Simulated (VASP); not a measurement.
Write the native input for VASP 6.6.1 that does the following.

```
Task                   : relaxation of cell and atoms
Functional             : BLYP
Dispersion             : D3(BJ)
Potentials or basis    : VASP PAW PBE potentials, release 64 (Na_pv, Se)
Cutoff                 : 600 eV
k mesh                 : 6 × 6 × 6
Occupations            : methfessel-paxton, width 0.1 eV
Spin                   : no spin polarisation
Dipole correction      : no
Further INCAR settings : ALGO = Normal; EDIFF = 1e-06; IBRION = 2; EDIFFG = -0.01; NSW = 80; ISIF = 3
```

The structure of NaSe lies in POSCAR:

```
NaSe
1.0
    0.0000000000      2.9932610000      2.9932610000
    2.9932610000      0.0000000000      2.9932610000
    2.9932610000      2.9932610000      0.0000000000
Na Se
1 1
Direct
    0.0000000000      0.0000000000      0.0000000000
    0.5000000000      0.5000000000      0.5000000000
```

These files were run (other wordings do the same):

INCAR

```
SYSTEM = NaSe
  PREC = Accurate
  ENCUT = 600
  EDIFF = 1E-6
  ISMEAR = 1
  SIGMA = 0.1
  LREAL = .FALSE.
  LASPH = .TRUE.
  NELM = 100
  ALGO = Normal
  ISIF = 3
  LWAVE = .FALSE.
  LCHARG = .FALSE.
  GGA = B5
  ALDAX = 1.0
  AGGAX = 1.0
  AGGAC = 1.0
  ALDAC = 0.0
  IVDW = 12
  VDW_S6 = 1.0
  VDW_S8 = 2.6996
  VDW_A1 = 0.4298
  VDW_A2 = 4.2359
  IBRION = 2
  NSW = 80
  EDIFFG = -0.01
```

KPOINTS

```
regular mesh
0
G
  6 6 6
  0 0 0
```

Potentials or basis: VASP PAW PBE potentials, release 64 (Na_pv, Se).

Launch:

```bash
$ cat potpaw_PBE.64/Na_pv/POTCAR potpaw_PBE.64/Se/POTCAR > POTCAR
$ mpirun -np 1 vasp_std > vasp.out
```

It gave:

```
Relaxed volume                        : 23.43 Å³/atom
Relaxed cell                          : a = 4.046 Å, b = 4.046 Å, c = 4.046 Å, α = 60.00°, β = 60.00°, γ = 60.00°
Space group after relaxing (to 0.1 Å) : Fm-3m (No. 225)
Energy gained by relaxing             : 36.8 meV/atom
Ionic steps                           : 6
Pressure after relaxing               : 0.0 GPa
Band gap on the k mesh                : zero (an odd number of electrons rules out a gap without spin polarisation)
Dispersion energy per atom            : -0.675 eV
```

Caveat: the PAW data sets were made with another functional, which shifts forces and pressure a little.

It took 94 s on 1 thread of Intel(R) Xeon(R) Platinum 8259CL CPU @ 2.50GHz (Skylake/Cascade Lake) (shared host), peak memory 0.22 GiB.
